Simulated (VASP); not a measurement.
# The (0 0 1) face of Hf2Cu in VASP, part 5 of 5

How does the (0 0 1) face of Hf2Cu behave as a surface? The start is a cell from a database of measured crystal structures.

VASP 6.6.1; PBEsol with D3(BJ); plane waves and PAW (Hf_pv, Cu_pv).

So far. Step 7 (The slab in a field, field 0.1): Energy at zero smearing: -51.50026 eV.

### Step 9. Slab, other settings

This step: PBEsol with D3(BJ); plane waves and PAW (Hf_pv, Cu_pv) (VASP 6.6.1).

The run is repeated with some settings moved, to see what they change.

INCAR reads:

```
SYSTEM = Hf2Cu
PREC = Single
ENCUT = 370
EDIFF = 1E-06
NELM = 120
ISMEAR = 0
SIGMA = 0.1
LREAL = .FALSE.
ALGO = Fast
GGA = PS
IVDW = 12
NBANDS = 45
LORBIT = 11
LWAVE = .FALSE.
LCHARG = .FALSE.
KPAR = 2
IDIPOL = 3
LDIPOL = .TRUE.
DIPOL = 0.5 0.5 0.496
LVHAR = .TRUE.
LVACPOTAV = .TRUE.
```

POSCAR reads:

```
Hf2Cu
1.0
    3.1695000000      0.0000000000      0.0000000000
    0.0000000000      3.1695000000      0.0000000000
    0.0000000000      0.0000000000     24.3519720000
Hf Cu
4 2
Selective dynamics
Direct
    0.5000000000      0.5000000000      0.3079832700  F F F
    0.0000000000      0.0000000000      0.3902761600  F F F
    0.0000000000      0.0000000000      0.5290722880  T T T
    0.5000000000      0.5000000000      0.6121763257  T T T
    0.5000000000      0.5000000000      0.4634253900  F F F
    0.0000000000      0.0000000000      0.6741337230  T T T
```

KPOINTS reads:

```
Automatic mesh
0
Gamma
8 8 1
0 0 0
```

The projector-augmented-wave data sets are Hf_pv and Cu_pv (PBE family, release 64).

The run is started by

```sh
> mpirun -np 2 vasp_std
```

Output:

```text
[... set-up lines as in an earlier step ...]
 entering main loop
       N       E                     dE             d eps       ncg     rms          rms(c)
DAV:   1     0.418328756406E+03    0.41833E+03   -0.40764E+04  1686   0.122E+03
DAV:   2    -0.296921846727E+02   -0.44802E+03   -0.43710E+03  1536   0.386E+02
DAV:   3    -0.557710256416E+02   -0.26079E+02   -0.25243E+02  1628   0.841E+01
DAV:   4    -0.571543243755E+02   -0.13833E+01   -0.13674E+01  1911   0.163E+01
DAV:   5    -0.571857961138E+02   -0.31472E-01   -0.31408E-01  1811   0.257E+00BRMIX: very serious problems
 the old and the new charge density differ
 old charge density:    74.00000 new   74.00094
BRMIX: very serious problems
 the old and the new charge density differ
 old charge density:    74.00000 new   74.00094
    0.126E+02
RMM:   6    -0.774711369218E+02   -0.20285E+02   -0.23365E+02  1799   0.863E+01    0.872E+01
RMM:   7    -0.190928222443E+03   -0.11346E+03   -0.16844E+02  1869   0.590E+01    0.113E+02
RMM:   8    -0.151400164081E+03    0.39528E+02   -0.23190E+02  2061   0.815E+01    0.812E+01
RMM:   9    -0.132336715157E+03    0.19063E+02   -0.15588E+02  1965   0.637E+01    0.565E+01
RMM:  10    -0.919038578131E+02    0.40433E+02   -0.31963E+01  1675   0.314E+01    0.645E+01
RMM:  11    -0.102535444624E+03   -0.10632E+02   -0.10002E+01  1775   0.694E+00    0.708E+01
RMM:  12    -0.977117618896E+02    0.48237E+01   -0.50214E+00  1897   0.468E+00    0.683E+01
RMM:  13    -0.672768195742E+02    0.30435E+02   -0.18740E+01  2058   0.148E+01    0.464E+01
RMM:  14    -0.594627279087E+02    0.78141E+01   -0.12324E+01  2004   0.106E+01    0.442E+01
RMM:  15    -0.559800017062E+02    0.34827E+01   -0.35170E+00  1945   0.582E+00    0.291E+01
RMM:  16    -0.590736761881E+02   -0.30937E+01   -0.73604E-01  1715   0.329E+00    0.424E+01
RMM:  17    -0.573459665923E+02    0.17277E+01   -0.26614E-01  1892   0.234E+00    0.381E+01
RMM:  18    -0.579073498576E+02   -0.56138E+00   -0.92405E-02  1816   0.133E+00    0.372E+01
RMM:  19    -0.532023576415E+02    0.47050E+01   -0.43150E+00  2251   0.901E+00    0.319E+01
RMM:  20    -0.526987100558E+02    0.50365E+00   -0.26641E-01  2050   0.176E+00    0.263E+01
RMM:  21    -0.510235220717E+02    0.16752E+01   -0.16652E+00  2191   0.514E+00    0.210E+01
RMM:  22    -0.512689261461E+02   -0.24540E+00   -0.12290E+01  2426   0.123E+01    0.276E+01
RMM:  23    -0.513133942680E+02   -0.44468E-01   -0.25580E+00  2155   0.298E+00    0.279E+01
RMM:  24    -0.510423217563E+02    0.27107E+00   -0.50514E-01  2116   0.121E+00    0.262E+01
RMM:  25    -0.505373177658E+02    0.50500E+00   -0.19248E-01  2055   0.175E+00    0.226E+01
RMM:  26    -0.497895220780E+02    0.74780E+00   -0.43556E-01  2190   0.261E+00    0.133E+01
RMM:  27    -0.498063335039E+02   -0.16811E-01   -0.62054E-02  1949   0.657E-01    0.143E+01
RMM:  28    -0.498962731524E+02   -0.89940E-01   -0.99681E-03  1783   0.378E-01    0.151E+01
RMM:  29    -0.493876919218E+02    0.50858E+00   -0.56369E-01  2346   0.302E+00    0.687E+00
RMM:  30    -0.499140270038E+02   -0.52634E+00   -0.31511E-01  2233   0.233E+00    0.126E+01
RMM:  31    -0.499766507798E+02   -0.62624E-01   -0.44641E-02  2114   0.630E-01    0.128E+01
RMM:  32    -0.500702146987E+02   -0.93564E-01   -0.18706E-02  2066   0.312E-01    0.136E+01
RMM:  33    -0.502630516551E+02   -0.19284E+00   -0.34516E-02  2037   0.574E-01    0.159E+01
RMM:  34    -0.501130717411E+02    0.14998E+00   -0.10617E-02  1976   0.366E-01    0.142E+01
RMM:  35    -0.495447103697E+02    0.56836E+00   -0.50225E-01  2446   0.262E+00    0.778E+00
[...]
RMM:  62    -0.492446977387E+02    0.22752E-02   -0.43780E-04  2071   0.886E-02    0.945E-01
RMM:  63    -0.492435216382E+02    0.11761E-02   -0.29282E-04  1981   0.620E-02    0.870E-01
RMM:  64    -0.492424134788E+02    0.11082E-02   -0.34032E-04  2023   0.610E-02    0.768E-01
RMM:  65    -0.492409217844E+02    0.14917E-02   -0.66410E-04  2128   0.938E-02    0.589E-01
RMM:  66    -0.492387948401E+02    0.21269E-02   -0.48126E-03  2420   0.264E-01    0.175E-01
RMM:  67    -0.492388026689E+02   -0.78288E-05   -0.56974E-04  1883   0.451E-02    0.103E-01
RMM:  68    -0.492388132412E+02   -0.10572E-04   -0.72019E-05  1679   0.179E-02    0.869E-02
RMM:  69    -0.492387853356E+02    0.27906E-04   -0.25581E-05  1575   0.137E-02    0.691E-02
RMM:  70    -0.492387485787E+02    0.36757E-04   -0.56684E-05  1750   0.262E-02    0.442E-02
RMM:  71    -0.492387446991E+02    0.38797E-05   -0.25117E-05  1515   0.151E-02    0.238E-02
RMM:  72    -0.492387438702E+02    0.82881E-06   -0.10295E-05  1359   0.104E-02    0.120E-02
RMM:  73    -0.492387444437E+02   -0.57350E-06   -0.36167E-06  1039   0.608E-03
 [... a notice as in an earlier step ...]

   1 F= -.51554590E+02 E0= -.51543408E+02  d E =-.223636E-01
```

It took 4.2 min on 2 MPI ranks of Intel Xeon Platinum 8259CL at 2.50GHz (Skylake/Cascade Lake), shared host; peak memory 0.41 GiB.

From OUTCAR (step 9):

```text
   NELECT =      74.0000    total number of electrons

 dipolmoment           0.000000      0.000000      0.029628 electrons x Angstroem

 E-fermi :   0.1710

 k-point     1 :       0.0000    0.0000    0.0000
  band No.  band energies     occupation
    ...
     32      -2.5818      2.00000
     33      -1.6294      2.00000
     34      -1.3377      2.00000
     35      -1.2619      2.00000
     36      -0.6995      2.00000
     37       0.2850      0.10681
     38       0.7954      0.00000
     39       0.9705      0.00000
     40       1.7645      0.00000
     41       1.7645      0.00000
    ...

 Edisp (eV)   -2.31585

  Total      -6.49590    -6.49590    -3.17003     0.00000    -0.00000     0.00000
  in kB     -42.54359   -42.54359   -20.76148     0.00000    -0.00000     0.00000
  external pressure =      -35.28 kB  Pullay stress =        0.00 kB

 POSITION                                       TOTAL-FORCE (eV/Angst)
 -----------------------------------------------------------------------------------
      1.58475      1.58475      7.50000         0.000000      0.000000      0.451099
      0.00000      0.00000      9.50399        -0.000000     -0.000000     -0.091678
      0.00000      0.00000     12.88395        -0.000000      0.000000      0.023964
      1.58475      1.58475     14.90770         0.000000     -0.000000      0.006575
      1.58475      1.58475     11.28532         0.000000     -0.000000     -0.447268
      0.00000      0.00000     16.41649         0.000000     -0.000000      0.057308
 -----------------------------------------------------------------------------------
    total drift:                               -0.000000     -0.000000     -0.014494

  FREE ENERGIE OF THE ION-ELECTRON SYSTEM (eV)
  ---------------------------------------------------
  free  energy   TOTEN  =       -51.5545898213 eV

  energy  without entropy=      -51.5322261930  energy(sigma->0) =      -51.54340801

 vacuum level on the upper side and lower side of the slab         4.647         4.111

[... 7 parts as in an earlier step ...]

[... 10 further parts left out ...]
```

Settings moved on purpose: PREC = Single. The run ended without an error; the comparison shows what it cost.

Against the run that it repeats, NBANDS also differs.

Side by side:

| quantity | this run | the run it repeats | difference |
| --- | --- | --- | --- |
| energy at zero smearing (eV) | -51.543 | -51.493 | -0.0500 |
| free energy (TOTEN) (eV) | -51.555 | -51.505 | -0.0500 |
| Fermi energy (eV) | 0.171 | 0.1717 | -7.0e-4 |
| electronic cycles | 73 | 68 | 5 |

The total energy moves by -8.3 meV an atom.

### Step 10. Results

* surface energy, relaxed: 2.32 J/m²
* surface energy, as cut: 2.64 J/m²
* work function of the slab: 4.47 eV
* polarisability per area of the slab or monolayer: 1.03 Å

The work function is 4.47 eV at the upper face and 3.93 eV at the lower, which was held as cut. The surface costs 2.32 J/m²; for a metal this figure can move by about 0.1 J/m² with the k mesh. Relaxing the upper layers lowers the surface energy from 2.64 to 2.32 J/m². The value as cut is the mean over both faces, and the gain of the relaxation is booked to the faces that were free. The atom that ends on top (Cu) moved inwards by 0.44 Å. Spin-orbit coupling is left out, which matters for the heavy elements here. The two faces are unlike, so this surface energy mixes both and is that of neither alone. The cell in the plane was kept as given and was not relaxed here.

[Lines on the potential files, build, host, timing and source positions are cut from VASP's logs without a mark.]

[Logs are printed without paths, hosts, clocks, repeated set-up lines and the standing remarks that a program may print on its own settings, such as how far it seeks lower states.]

[Hosts, paths, dates, database ids (printed as entryN), source tags and the programs' standing remarks are cut or masked in the printed files.]

[In band tables of VASP the shares of atoms and orbitals are scaled to a sum of 1 inside the atoms' spheres.]

[Runs that stopped without an error message from VASP are left out.]
